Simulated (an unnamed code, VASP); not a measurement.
# NiO: VASP beside the unnamed code

One calculation is typed for both programs; each brings its own data sets. How far apart do they land? The cell is taken from a series of runs on this material, whose earlier steps may have relaxed, scaled, displaced or heated it; both programs get it as it stands.

Calculated with the unnamed code; plane waves, with VASP 6.6.1 beside it; PBE, DFT+U and PBEsol, DFT+U.

### Step 1. The structure

The structure is cubic, space group Fm-3m (No. 225). The conventional cell has a = 4.172 Å, b = 4.172 Å, c = 4.172 Å, α = 90.00°, β = 90.00°, γ = 90.00°. Nearest to Ni lie 6 O at 2.09 Å. O has 6 Ni at 2.09 Å nearest. Farther neighbours and most contacts between anions are not listed.

As a file:

```cif
data_structure
_symmetry_space_group_name_H-M 'P 1'
_symmetry_Int_Tables_number 1
_cell_length_a 2.9499
_cell_length_b 2.9499
_cell_length_c 5.1094
_cell_angle_alpha 73.221
_cell_angle_beta 73.221
_cell_angle_gamma 60.000
_cell_volume 36.30
loop_
_atom_site_label
_atom_site_type_symbol
_atom_site_fract_x
_atom_site_fract_y
_atom_site_fract_z
_atom_site_occupancy
Ni1 Ni 0.50000 0.50000 0.50000 1
Ni2 Ni 0.00000 0.00000 0.00000 1
O3 O 0.75000 0.75000 0.75000 1
O4 O 0.25000 0.25000 0.25000 1
```

### Step 2. The unnamed code: single point, PBE, DFT+U

The unnamed code runs on its default PAW (the set named soft_2) files.

A single point takes one fixed geometry, so differences don't come from the geometry; what else differs is listed under the comparison.

Input file input.yaml:

```yaml
crystal:
  lattice:
    - [0.0, -2.085901641, -2.085901641]
    - [-2.085901641, 0.0, -2.085901641]
    - [2.085901641, 2.085901641, -4.171803282]
  atoms:
    - { symbol: Ni, position: [0.5, 0.5, 0.5], spin: 2.0 }
    - { symbol: Ni, position: [0.0, 0.0, 0.0], spin: -2.0 }
    - { symbol: O, position: [0.75, 0.75, 0.75] }
    - { symbol: O, position: [0.25, 0.25, 0.25] }
magnetization:
  spin_polarized: true
kpoints:
  mp_grid: { grid: [10, 10, 10] }
hamiltonian:
  xc: pbe
  hubbard:
    sites:
      - { species: Ni, l: d, u_eff: 5.94 }
      - { site: 0, l: d, u_eff: 5.94, starting_ns: [{ spin: up, occupation_matrix: ni1_major }, { spin: down, occupation_matrix: ni1_minor }] }
      - { site: 1, l: d, u_eff: 5.94, starting_ns: [{ spin: up, occupation_matrix: ni1_minor }, { spin: down, occupation_matrix: ni1_major }] }
    projectors: ortho-atomic
    occupation_matrices:
      ni1_major:
        matrix:
          - [0.998, 0.0, 0.0, 0.0, 0.0]
          - [0.0, 0.999, 0.0, 0.0, 0.0]
          - [0.0, 0.0, 0.999, 0.0, 0.0]
          - [0.0, 0.0, 0.0, 0.998, 0.0]
          - [0.0, 0.0, 0.0, 0.0, 0.999]
      ni1_minor:
        matrix:
          - [0.147, 0.0, 0.0, 0.0, 0.0]
          - [0.0, 0.997, 0.0, 0.0, 0.0]
          - [0.0, 0.0, 0.997, 0.0, 0.0]
          - [0.0, 0.0, 0.0, 0.147, 0.0]
          - [0.0, 0.0, 0.0, 0.0, 0.997]
scf:
  occupations: { method: fermi_dirac, width: 0.05 }
output:
  eigenvalues: true
```

Started as:

```console
> dft run input.yaml --threads 4 --pin off --max-ram 8192MiB --backend cpu --events-out ev --progress --plain --runs-dir out
```

Numbers of over 12 decimals in the logs are rounded to 6 here.

Output:

```text
Engine: dft, aarch64-unknown-linux-gnu
Pseudopotentials: kind: paw
Pseudopotential: Ni, paw, valence charge 18, recommended cutoff 420 eV (normal), Ni.paw
Pseudopotential: O, paw, valence charge 6, recommended cutoff 420 eV (normal), O.paw
Functional definition: PBE
  parameter kappa = 0.804
  parameter beta = 0.066725
  exchange = pbe_x(kappa = kappa, mu = beta*pi^2/3)
  correlation = pbe_c(beta = beta)
Crystal: 4 atoms, lattice volume = 36.303 Å³
Basis set: ecut = 420 eV, 683 PW (Γ)
Bands: 32, of which v1, the nominal top of the filled ones, is band 24 counted from 1 (23 counted from 0)
Symmetry: 12 space group operations
Space group: R-3m (ITA 166), of the structure as read, at distance tolerance 3.3e-5 Å
Magnetic group: BNS 166.102 (UNI 1332), of the structure as read, at distance tolerance 3.3e-5 Å
k-points: 116 of 1000
Non-local potential: Ni, projectors of the file, l = 0: 3, l = 1: 2, l = 2: 3, l = 3: 1
Non-local potential: O, projectors of the file, l = 0: 2, l = 1: 2, l = 2: 1
PAW form: soft (Blöchl's): semilocal exchange-correlation on the pseudo side does not see the compensation charge
PAW one-centre angular grid: Ni, 590 points (default); XC on 64 Gauss nodes
PAW one-centre angular grid: O, 110 points (default); XC on 64 Gauss nodes
Initial density: superposition of atomic densities (chi_scale 0.1, normalization cell, long waves kept (reshape's long-wave potential 0.00 eV rms))
Starting moments: Σ|m| = 4 μB on 2 of 4 sites
Starting magnetic order: antiferromagnet; a translation exchanges its spin sublattices: spin-degenerate at every k-point
Initial wavefunctions: pseudopotential atomic-orbital guess
Functional: x = pbe(κ = 0.804, μ = 0.219515), c = pbe(β = 0.066725)
SCF iter   1: F=—  HF=-12811.485561 eV  |F-HF|=—  |Δ(HF+E_count)|=         —  Δρ=1.65e-1 (↑1.65e-1 ↓1.65e-1)  dr2=2.19e1  dr2_m=1.96e0  M=0.000 μB ∫|m|=2.472 μB  β_m=0.30  ethr=3.10e-3  ⟨swp⟩=5.5  Hψ=13395  notcnv=0  defer=48
preconditioner: auto → none  [insulator: Δε(μ)=0.321 eV  Ē_g=15.353 eV  σ=0.050 eV  W_gap=0.91  n_scr=16 (ndim 8)  ℏωp=34.9 eV  f_vac=0.000  D(μ)=0.04/eV (n_scr^D=0)  ε∞_Penn≈6.2]
SCF iter   2: F=—  HF=-12810.384720 eV  |F-HF|=—  |Δ(HF+E_count)|=    1.10e0  Δρ=9.88e-2 (↑9.88e-2 ↓9.88e-2)  dr2=6.68e0  dr2_m=7.79e-1  M=0.000 μB ∫|m|=3.716 μB  β_m=1.00  ethr=3.10e-3  ⟨swp⟩=4.0  Hψ=9147  notcnv=0  defer=206
SCF iter   3: F=—  HF=-12808.850020 eV  |F-HF|=—  |Δ(HF+E_count)|=    1.53e0  Δρ=3.58e-2 (↑3.58e-2 ↓3.58e-2)  dr2=5.21e-1  dr2_m=1.00e-2  M=0.000 μB ∫|m|=3.619 μB  β_m=0.30  ethr=3.10e-3  ⟨swp⟩=3.6  Hψ=8110  notcnv=0  defer=409
SCF iter   4: F=—  HF=-12809.239178 eV  |F-HF|=—  |Δ(HF+E_count)|=   3.89e-1  Δρ=2.41e-2 (↑2.41e-2 ↓2.41e-2)  dr2=3.59e-1  dr2_m=3.62e-2  M=0.000 μB ∫|m|=3.492 μB  β_m=0.30  ethr=1.09e-3  ⟨swp⟩=2.9  Hψ=6984  notcnv=0  defer=419
SCF iter   5: F=—  HF=-12809.395068 eV  |F-HF|=—  |Δ(HF+E_count)|=   1.56e-1  Δρ=1.13e-2 (↑1.13e-2 ↓1.13e-2)  dr2=1.27e-1  dr2_m=9.92e-4  M=0.000 μB ∫|m|=3.605 μB  β_m=1.00  ethr=7.48e-4  ⟨swp⟩=3.0  Hψ=5837  notcnv=0  defer=419
SCF iter   6: F=—  HF=-12809.452192 eV  |F-HF|=—  |Δ(HF+E_count)|=   5.71e-2  Δρ=2.91e-3 (↑2.91e-3 ↓2.91e-3)  dr2=8.08e-3  dr2_m=5.67e-4  M=0.000 μB ∫|m|=3.586 μB  β_m=0.30  ethr=2.64e-4  ⟨swp⟩=2.6  Hψ=6099  notcnv=0  defer=414
SCF iter   7: F=—  HF=-12809.493237 eV  |F-HF|=—  |Δ(HF+E_count)|=   4.10e-2  Δρ=1.75e-3 (↑1.75e-3 ↓1.75e-3)  dr2=2.06e-3  dr2_m=4.74e-4  M=0.000 μB ∫|m|=3.582 μB  β_m=0.30  ethr=1.68e-5  ⟨swp⟩=2.6  Hψ=6168  notcnv=0  defer=414
Mixer restart at iter 7: flushing history
spin-set hold released at iteration 7 (site moments contracting): the magnetisation degrees of freedom join the quasi-Newton model from the next iteration; the mixer history was flushed
SCF iter   8: F=—  HF=-12809.513945 eV  |F-HF|=—  |Δ(HF+E_count)|=   2.07e-2  Δρ=1.24e-3 (↑1.24e-3 ↓1.24e-3)  dr2=1.06e-4  dr2_m=4.59e-4  M=0.000 μB ∫|m|=3.577 μB  β_m=0.56  ethr=4.30e-6  ⟨swp⟩=2.0  Hψ=5966  notcnv=0  defer=414
SCF iter   9: F=—  HF=-12809.536567 eV  |F-HF|=—  |Δ(HF+E_count)|=   2.26e-2  Δρ=3.25e-3 (↑3.25e-3 ↓3.25e-3)  dr2=1.10e-2  dr2_m=1.03e-4  M=0.000 μB ∫|m|=3.588 μB  β_m=0.56  ethr=2.20e-7  ⟨swp⟩=3.1  Hψ=8227  notcnv=0  defer=414
SCF iter  10: F=—  HF=-12809.534910 eV  |F-HF|=—  |Δ(HF+E_count)|=   1.66e-3  Δρ=9.38e-5 (↑9.38e-5 ↓9.38e-5)  dr2=7.79e-7  dr2_m=2.57e-6  M=0.000 μB ∫|m|=3.577 μB  β_m=0.72  ethr=2.20e-7  ⟨swp⟩=3.0  Hψ=7942  notcnv=0  defer=414
SCF iter  11: F=—  HF=-12809.534922 eV  |F-HF|=—  |Δ(HF+E_count)|=   1.22e-5  Δρ=3.61e-5 (↑3.61e-5 ↓3.61e-5)  dr2=3.24e-7  dr2_m=2.54e-7  M=0.000 μB ∫|m|=3.578 μB  β_m=0.80  ethr=1.62e-9  ⟨swp⟩=2.0  Hψ=6578  notcnv=0  defer=414
SCF iter  12: F=—  HF=-12809.534923 eV  |F-HF|=—  |Δ(HF+E_count)|=   7.66e-7  Δρ=2.65e-5 (↑2.65e-5 ↓2.65e-5)  dr2=5.70e-7  dr2_m=1.16e-8  M=0.000 μB ∫|m|=3.578 μB  β_m=0.64  ethr=6.75e-10  ⟨swp⟩=2.0  Hψ=6082  notcnv=0  defer=414
SCF iter  13: F=-12809.534923 eV  HF=-12809.534923 eV  |F-HF|=3.02e-9  |Δ(HF+E_count)|=   1.95e-7  Δρ=3.33e-6 (↑3.33e-6 ↓3.33e-6)  dr2=7.55e-9  dr2_m=1.53e-9  M=0.000 μB ∫|m|=3.578 μB  ethr=2.08e-10  ⟨swp⟩=6.9  Hψ=15347  notcnv=0
SCF 1 converged in 13 iterations: F = -12809.534923 eV  dr2 = 7.55e-9
  greatest PAW one-centre occupation: 1.002 electrons in one spin orbital (limit 2), on the Ni atom at site 1 (counted from 0), in its partial waves of l = 1
SCF converged after 13 iterations
Magnetization: 0.0000 μB (24.0000 up, 24.0000 down)
Absolute magnetization: 3.5753 μB (∫|ρ↑−ρ↓|, with the PAW one-centre terms)
Spin contamination: 1.9110 ħ² per cell (⟨S²⟩ above its minimum at these occupations)
Per-site moments (μB) at R_I (Å): [(1.655368, 0.860434), (-1.655368, 0.860434), (-3.880704707388873e-17, 0.860434), (1.5409263190813603e-17, 0.860434)]
Free energy (F): -12809.534923 eV
Harris-Foulkes:  -12809.534923 eV  (|F-HF|=3.02e-9)
Internal energy: -12809.534923 eV  (E = F + TS)
E sigma→0 (E₀):  -12809.534923 eV
Fermi energy:    14.754368 eV
--- Per-component energies (eV) ---
  E_band       = -706.750883
  E_kinetic    = 901.580097
  E_local      = -7967.313940  (includes V_loc(G=0)·N_el)
  E_nonlocal   = 1381.213872
  E_hartree    = 3274.908888
  E_xc         = -312.570154
  E_vxc        = -400.962543  (∫ρ·V_xc dr)
  E_hubbard    = 1.807176  (on-site DFT+U / exact-exchange correction)
  E_vhub       = -45.776441  (the Hubbard potential's part of the band-sum identity)
  E_paw        = -3579.569411  (= ΣΔE_a)
  E_vpaw       = -1125.324728  (= ΣTr[D̂ρ^β])
  E_aug_tail   = 0.006372  (compensation charges beyond the density's cutoff)
  E_ewald      = -6509.597821
  E_smearing   = -0.000000  (= −TS)
  E_closure    = -0.000000  (closes the sum)
  Σ components = -12809.534923   (vs F -12809.534923, Δ=0.00e0)
--- Specified on-site occupations, and those of the state reported ---
  electrons in the specified blocks: 16.5560 specified, 16.6299 found
  site 1 (l=d) ↑: largest change of an orbital's occupation 0.0221; electrons 3.2850 specified, 3.3295 found; spectral distance 0.0313
  site 0 (l=d) ↓: largest change of an orbital's occupation 0.0221; electrons 3.2850 specified, 3.3295 found; spectral distance 0.0313
  site 1 (l=d) ↓: largest change of an orbital's occupation 0.0032; electrons 4.9930 specified, 4.9854 found; spectral distance 0.0046
  site 0 (l=d) ↑: largest change of an orbital's occupation 0.0032; electrons 4.9930 specified, 4.9854 found; spectral distance 0.0046
--- Band table (eV; the first three rows and the last of 232) ---
  k-point 0 ↑: bands = [... 20 lower, 12.1120, 12.1161, 12.3123, 12.3123, 16.2719, 17.2348, 17.2348, 20.1917, ... 4 higher]
  k-point 1 ↑: bands = [... 20 lower, 11.9564, 11.9594, 12.4910, 12.4910, 16.4810, 17.2143, 17.2143, 20.1879, ... 4 higher]
  k-point 2 ↑: bands = [... 20 lower, 11.7714, 11.7714, 12.7377, 12.7377, 17.0100, 17.1601, 17.1601, 20.1405, ... 4 higher]
  k-point 115 ↓: bands = [... 20 lower, 10.9248, 11.0956, 12.1158, 12.3472, 17.0949, 17.1430, 22.8133, 23.0107, ... 4 higher]
Occupation matrices written to <dir>
```

It took 3.2 s on 4 threads of Arm Neoverse V1, shared host; peak memory 0.47 GiB.

(Part 1 of 2 ends here.)

[Lines on the potential files, build, host, timing and source positions are cut from VASP's logs without a mark.]

[Logs are printed without paths, hosts, clocks, repeated set-up lines and the standing remarks that a program may print on its own settings, such as how far it seeks lower states.]

[Hosts, paths, dates, database ids (printed as entryN), source tags and the programs' standing remarks are cut or masked in the printed files.]

[VASP runs that did not converge can be left out without a line of their own.]
